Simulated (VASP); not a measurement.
# BePd in VASP: further runs

BePd is run at these levels: r2SCAN; tasks: single point.

Everything below comes from runs of VASP 6.6.1. Logs are shortened: lines on timing, memory, paths and dates and some standing lists are left out, and cuts for length are marked.

## Step 1: The cell of the first run

Symmetry: Pm-3m, No. 221, cubic system. The conventional cell has a = 2.729 Å, b = 2.729 Å, c = 2.729 Å, α = 90.00°, β = 90.00°, γ = 90.00°. Be (site symmetry m-3m) has 8 Pd at 2.36 Å and 6 Be at 2.73 Å within 3.1 Å. Pd (site symmetry m-3m) has 8 Be at 2.36 Å and 6 Pd at 2.73 Å within 3.1 Å.

## Step 2: Single point, r2SCAN (strain -0.030 along x and y, -0.030 along z)

POSCAR reads:

```
BePd
1.0
    2.7286100000      0.0000000000      0.0000000000
    0.0000000000      2.7286100000      0.0000000000
    0.0000000000      0.0000000000      2.7286100000
Be Pd
1 1
Direct
    0.0000000000      0.0000000000      0.0000000000
    0.5000000000      0.5000000000      0.5000000000
```

INCAR.step1 reads:

```
SYSTEM = BePd
PREC = Accurate
ENCUT = 520
ISMEAR = 0
SIGMA = 0.15
LREAL = .False.
LASPH = .True.
NELM = 80
NBANDS = 13
GGA = PE
ALGO = Normal
EDIFF = 1E-4
LWAVE = .True.
LCHARG = .False.
```

INCAR.step2 reads:

```
SYSTEM = BePd
PREC = Accurate
ENCUT = 520
EDIFF = 1E-6
ISMEAR = 0
SIGMA = 0.15
LREAL = .False.
LASPH = .True.
NELM = 80
ALGO = Normal
ISIF = 2
LWAVE = .False.
LCHARG = .False.
METAGGA = R2SCAN
LMIXTAU = .True.
NBANDS = 13
ISTART = 1
```

KPOINTS reads:

```
Automatic mesh
0
Gamma
  16 16 16
  0 0 0
```

Potentials or basis: VASP PAW PBE potentials, release 64 (Be, Pd).

Run with:

```bash
$ cat potpaw_PBE.64/Be/POTCAR potpaw_PBE.64/Pd/POTCAR > POTCAR
$ cp INCAR.step1 INCAR
$ mpirun -np 1 vasp_std > vasp.out
$ cp INCAR.step2 INCAR
$ mpirun -np 1 vasp_std > vasp.out
```

OUTCAR:

```text
SYSTEM = BePd
   PREC = Accurate
   ENCUT = 520
   EDIFF = 1E-6
   ISMEAR = 0
   LREAL = .False.
   LASPH = .True.
   NELM = 80
   ISIF = 2
   METAGGA = R2SCAN
   ISTART = 1

 ion  position               nearest neighbor table
   1  0.000  0.000  0.000-   2 2.36   2 2.36   2 2.36   2 2.36   2 2.36   2 2.36   2 2.36   2 2.36

   2  0.500  0.500  0.500-   1 2.36   1 2.36   1 2.36   1 2.36   1 2.36   1 2.36   1 2.36   1 2.36

  LATTYP: Found a simple cubic cell.
 ALAT       =     2.7286100000

  Lattice vectors:

 A1 = (   2.7286100000,   0.0000000000,   0.0000000000)
 A2 = (   0.0000000000,   2.7286100000,   0.0000000000)
 A3 = (   0.0000000000,   0.0000000000,   2.7286100000)

Analysis of symmetry for initial positions (statically):
=====================================================================
 Subroutine PRICEL returns:
 Original cell was already a primitive cell.

 Routine SETGRP: Setting up the symmetry group for a
 simple cubic supercell.

 Subroutine GETGRP returns: Found 48 space group operations
 (whereof 48 operations were pure point group operations)
 out of a pool of 48 trial point group operations.

The static configuration has the point symmetry O_h .

Analysis of symmetry for dynamics (positions and initial velocities):
=====================================================================
 Subroutine PRICEL returns:
 Original cell was already a primitive cell.

 Routine SETGRP: Setting up the symmetry group for a
 simple cubic supercell.

 Subroutine GETGRP returns: Found 48 space group operations
 (whereof 48 operations were pure point group operations)
 out of a pool of 48 trial point group operations.

The dynamic configuration has the point symmetry O_h .

 Subroutine INISYM returns: Found 48 space group operations
 (whereof 48 operations are pure point group operations),
 and found     1 'primitive' translations

----------------------------------------------------------------------------------------

                                     Primitive cell

  volume of cell :      20.3154

  direct lattice vectors                    reciprocal lattice vectors
     2.728610000  0.000000000  0.000000000     0.366486966  0.000000000  0.000000000
     0.000000000  2.728610000  0.000000000     0.000000000  0.366486966  0.000000000
     0.000000000  0.000000000  2.728610000     0.000000000  0.000000000  0.366486966

  length of vectors
     2.728610000  2.728610000  2.728610000     0.366486966  0.366486966  0.366486966

  position of ions in fractional coordinates (direct lattice)
     0.000000000  0.000000000  0.000000000
     0.500000000  0.500000000  0.500000000

  ion indices of the primitive-cell ions
   primitive index   ion index
                 1           1
                 2           2

----------------------------------------------------------------------------------------

 KPOINTS: Automatic mesh

Automatic generation of k-mesh.
 Grid dimensions read from file:
 generate k-points for:   16   16   16

 Generating k-lattice:

  Cartesian coordinates                     Fractional coordinates (reciprocal lattice)
     0.022905435  0.000000000  0.000000000     0.062500000  0.000000000  0.000000000
     0.000000000  0.022905435  0.000000000     0.000000000  0.062500000  0.000000000
     0.000000000  0.000000000  0.022905435     0.000000000  0.000000000  0.062500000

  Length of vectors
     0.022905435  0.022905435  0.022905435

  Shift w.r.t. Gamma in fractional coordinates (k-lattice)
     0.000000000  0.000000000  0.000000000

 Subroutine IBZKPT returns following result:
 ===========================================

 Found    165 irreducible k-points:

 Following reciprocal coordinates:
            Coordinates               Weight
  0.000000  0.000000  0.000000      1.000000
  0.062500  0.000000  0.000000      6.000000
  0.125000  0.000000  0.000000      6.000000
  0.187500  0.000000  0.000000      6.000000
  0.250000  0.000000  0.000000      6.000000
  0.312500  0.000000  0.000000      6.000000
[... 16 lines left out ...]
  0.437500  0.125000  0.000000     24.000000
  0.500000  0.125000  0.000000     12.000000
 [... further k-points ...]
   k-points           NKPTS =    165   k-points in BZ     NKDIM =    165   number of bands    NBANDS=     13
   number of dos      NEDOS =    301   number of ions     NIONS =      2
   total plane-waves  NPLWV =   8000
   dimension x,y,z NGX =    20 NGY =   20 NGZ =   20
   dimension x,y,z NGXF=    40 NGYF=   40 NGZF=   40
   ions per type =               1   1
   NGX,Y,Z   is equivalent  to a cutoff of  12.19, 12.19, 12.19 a.u.
   NGXF,Y,Z  is equivalent  to a cutoff of  24.37, 24.37, 24.37 a.u.
 SYSTEM =  BePd
   PREC   = accura    normal or accurate (medium, high low for compatibility)
   ISTART =      1    job   : 0-new  1-cont  2-samecut
   ICHARG =      0    charge: 1-file 2-atom 10-const
   ISPIN  =      1    spin polarized calculation?
   LNONCOLLINEAR =      F non collinear calculations
   LSORBIT =      F    spin-orbit coupling
   LASPH  =      T    aspherical Exc in radial PAW
   ENCUT  =  520.0 eV  38.22 Ry    6.18 a.u.   5.07  5.07  5.07*2*pi/ulx,y,z
   NELM   =     80;   NELMIN=  2; NELMDL=  0     # of ELM steps
   EDIFF  = 0.1E-05   stopping-criterion for ELM
   LREAL  =      F    real-space projection
   EDIFFG = 0.1E-04   stopping-criterion for IOM
   NSW    =      0    number of steps for IOM
   IBRION =     -1    ionic relax: 0-MD 1-quasi-New 2-CG
   NFREE  =      0    steps in history (QN), initial steepest desc. (CG)
   ISIF   =      2    stress and relaxation
   ISYM   =      2    0-nonsym 1-usesym 2-fastsym
   POTIM  = 0.5000    time-step for ionic-motion
   TEBEG  =    0.0;   TEEND  =   0.0 temperature during run
   PSTRESS=    0.0 pullay stress
   NELECT =      12.0000    total number of electrons
   NUPDOWN=      -1.0000    fix difference up-down
   EMIN   =  10.00;   EMAX   =-10.00  energy-range for DOS
   EFERMI =   0.00;   METHOD = LEGACY
   ISMEAR =     0;   SIGMA  =   0.15  broadening in eV -4-tet -1-fermi 0-gaus
   EFERMI_NEDOS =   21; number of points for ismear=-14 and -15
   IALGO  =     38    algorithm
   IMIX   =      4    mixing-type and parameters
     AMIX     =   0.40;   BMIX     =  1.00
     AMIX_MAG =   1.60;   BMIX_MAG =  1.00
  volume/ion in A,a.u.               =      10.16        68.55
  Fermi-wavevector in a.u.,A,eV,Ry     =   1.373601  2.595729 25.671178  1.886778
  Thomas-Fermi vector in A             =   2.499103
   LORBIT       =      0    0 simple, 1 ext, 2 COOP (PROOUT), +10 PAW based schemes
   METAGGA = R2SCAN    functional components
   LHFCALC =     F    Hartree Fock is set to
   AEXX    =    0.0000 exact exchange contribution
   IVDW    =     0    specifies the selected vdW correction
   LEPSILON=     F    determine dielectric tensor
   LRPA    =     F    only Hartree local field effects (RPA)
 non-spin polarized calculation
 Gauss-broadening in eV      SIGMA  =   0.15
  energy-cutoff  :      520.00
  volume of cell :       20.32
 maximum number of plane-waves:       560
   NGX = 11   NGY = 11   NGZ = 11

 number of electron      12.0000007 magnetization

 Free energy of the ion-electron system (eV)
  ---------------------------------------------------
  ext. energy  EPLUGINS =         0.00000000
  ---------------------------------------------------
  free energy    TOTEN  =       -28.33943775 eV

  energy without entropy =      -28.33181017  energy(sigma->0) =      -28.33562396

 E-fermi :  11.3047     XC(G=0): -14.0022

 val. band max:       11.2910945075   @ k =   0.5000   0.1875   0.0625
 cond. band min:      11.3086134324   @ k =   0.5000   0.3125   0.1250
 fundamental gap:      0.0175189249
 Fermi energy:        11.3047367154

 k-point     1 :       0.0000    0.0000    0.0000
  band No.  band energies     occupation
      1       0.2609      2.00000
      2       4.6770      2.00000
      3       4.6770      2.00000
      4       8.5718      2.00000
      5       8.5718      2.00000
      6       8.5718      2.00000
      7      17.2710      0.00000
      8      17.2710      0.00000
      9      17.2710      0.00000
     10      26.7519      0.00000
     11      26.7519      0.00000
     12      30.6735      0.00000
     13      32.2050      0.00000

 k-point     2 :       0.0625    0.0000    0.0000
  band No.  band energies     occupation
      1       0.3464      2.00000
      2       4.6983      2.00000
      3       4.7244      2.00000
      4       8.4798      2.00000
      5       8.4798      2.00000
      6       8.5783      2.00000
      7      16.9352      0.00000
      8      17.4402      0.00000
      9      17.4402      0.00000
     10      26.5823      0.00000
     11      27.0939      0.00000
     12      30.7040      0.00000
     13      32.2117      0.00000

 k-point     3 :       0.1250    0.0000    0.0000
  band No.  band energies     occupation
      1       0.5959      2.00000
      2       4.7596      2.00000
      3       4.8616      2.00000
      4       8.2316      2.00000
      5       8.2316      2.00000
      6       8.5970      2.00000
      7      16.0845      0.00000
      8      17.9207      0.00000
      9      17.9207      0.00000
     10      26.1192      0.00000
     11      27.8619      0.00000
     12      30.8528      0.00000
     13      32.2562      0.00000
[... 305 lines left out ...]
 k-point    23 :       0.4375    0.1250    0.0000
  band No.  band energies     occupation
      1       3.3511      2.00000
      2       5.1631      2.00000
      3       5.4983      2.00000
      4       6.8537      2.00000
      5       7.3602      2.00000
      6       8.5048      2.00000
      7      11.5469      0.02244
      8      20.6488      0.00000
      9      22.4314      0.00000
     10      24.4763      0.00000
     11      26.0497      0.00000
     12      28.6089      0.00000
     13      29.4807      0.00000

 k-point    24 :       0.5000    0.1250    0.0000
  band No.  band energies     occupation
      1       3.5401      2.00000
      2       5.0716      2.00000
      3       5.5047      2.00000
      4       6.7991      2.00000
      5       7.4572      2.00000
      6       8.5141      2.00000
      7      11.3127      0.93979
      8      20.9011      0.00000
      9      22.7300      0.00000
     10      24.5345      0.00000
     11      25.5664      0.00000
     12      28.2151      0.00000
     13      29.3956      0.00000

 [... further k-points ...]
[... 5 lines left out ...]
  --------------------------------------------------------------------------------------
  -------------------------------------------------------------------------------------
  Total        2.7537983      2.7537983      2.7537983      0.0000000     -0.0000000      0.0000000
  in kB      217.1792418    217.1792418    217.1792418      0.0000000     -0.0000000      0.0000000
  external PRESSURE =     217.1792418 kB  Pullay stress =       0.0000000 kB

 VOLUME and BASIS-vectors are now :
 -----------------------------------------------------------------------------
  energy-cutoff  :      520.00
  volume of cell :       20.32
      direct lattice vectors                 reciprocal lattice vectors
     2.728610000  0.000000000  0.000000000     0.366486966  0.000000000  0.000000000
     0.000000000  2.728610000  0.000000000     0.000000000  0.366486966  0.000000000
     0.000000000  0.000000000  2.728610000     0.000000000  0.000000000  0.366486966

 POSITION                                       TOTAL-FORCE (eV/Angst)
 -----------------------------------------------------------------------------------
      0.00000      0.00000      0.00000         0.000000      0.000000      0.000000
      1.36431      1.36431      1.36431         0.000000      0.000000      0.000000
 -----------------------------------------------------------------------------------
    total drift:                               -0.000000      0.000000     -0.000000

  FREE ENERGIE OF THE ION-ELECTRON SYSTEM (eV)
  ---------------------------------------------------
  free  energy   TOTEN  =       -28.3394377540 eV

  energy  without entropy=      -28.3318101715  energy(sigma->0) =      -28.33562396
```

Wall time 48 s (1 thread of Intel Xeon 6975P-C (Granite Rapids), shared host); peak memory 0.16 GiB.

What came out:

- Free energy: -28.3394 eV
- Pressure: 21.7 GPa
- Band gap on the k mesh: zero (band 6 reaches 16.79 eV, above the bottom of band 7 at 9.85 eV)

Levels at points of the mesh, in eV from the Fermi level:
| k point | band 4 | band 5 | band 6 | band 7 | band 8 | band 9 |
| --- | --- | --- | --- | --- | --- | --- |
| (0.00, 0.00, 0.00) | -2.73 | -2.73 | -2.73 | 5.97 | 5.97 | 5.97 |
| (0.50, 0.00, 0.00) | -4.59 | -4.59 | -2.56 | 0.04 | 11.68 | 11.68 |
| (0.50, 0.50, 0.00) | -3.97 | -2.34 | -2.34 | -1.46 | 6.40 | 7.04 |
| (0.50, 0.50, 0.50) | -1.37 | -1.37 | 5.48 | 6.14 | 6.14 | 6.14 |

Caveat: the cell differs from its parent crystal (strain -0.030 along x and y, -0.030 along z); the PAW data sets were made with another functional, which shifts forces and pressure a little.

(Part 1 of 2 ends here.)
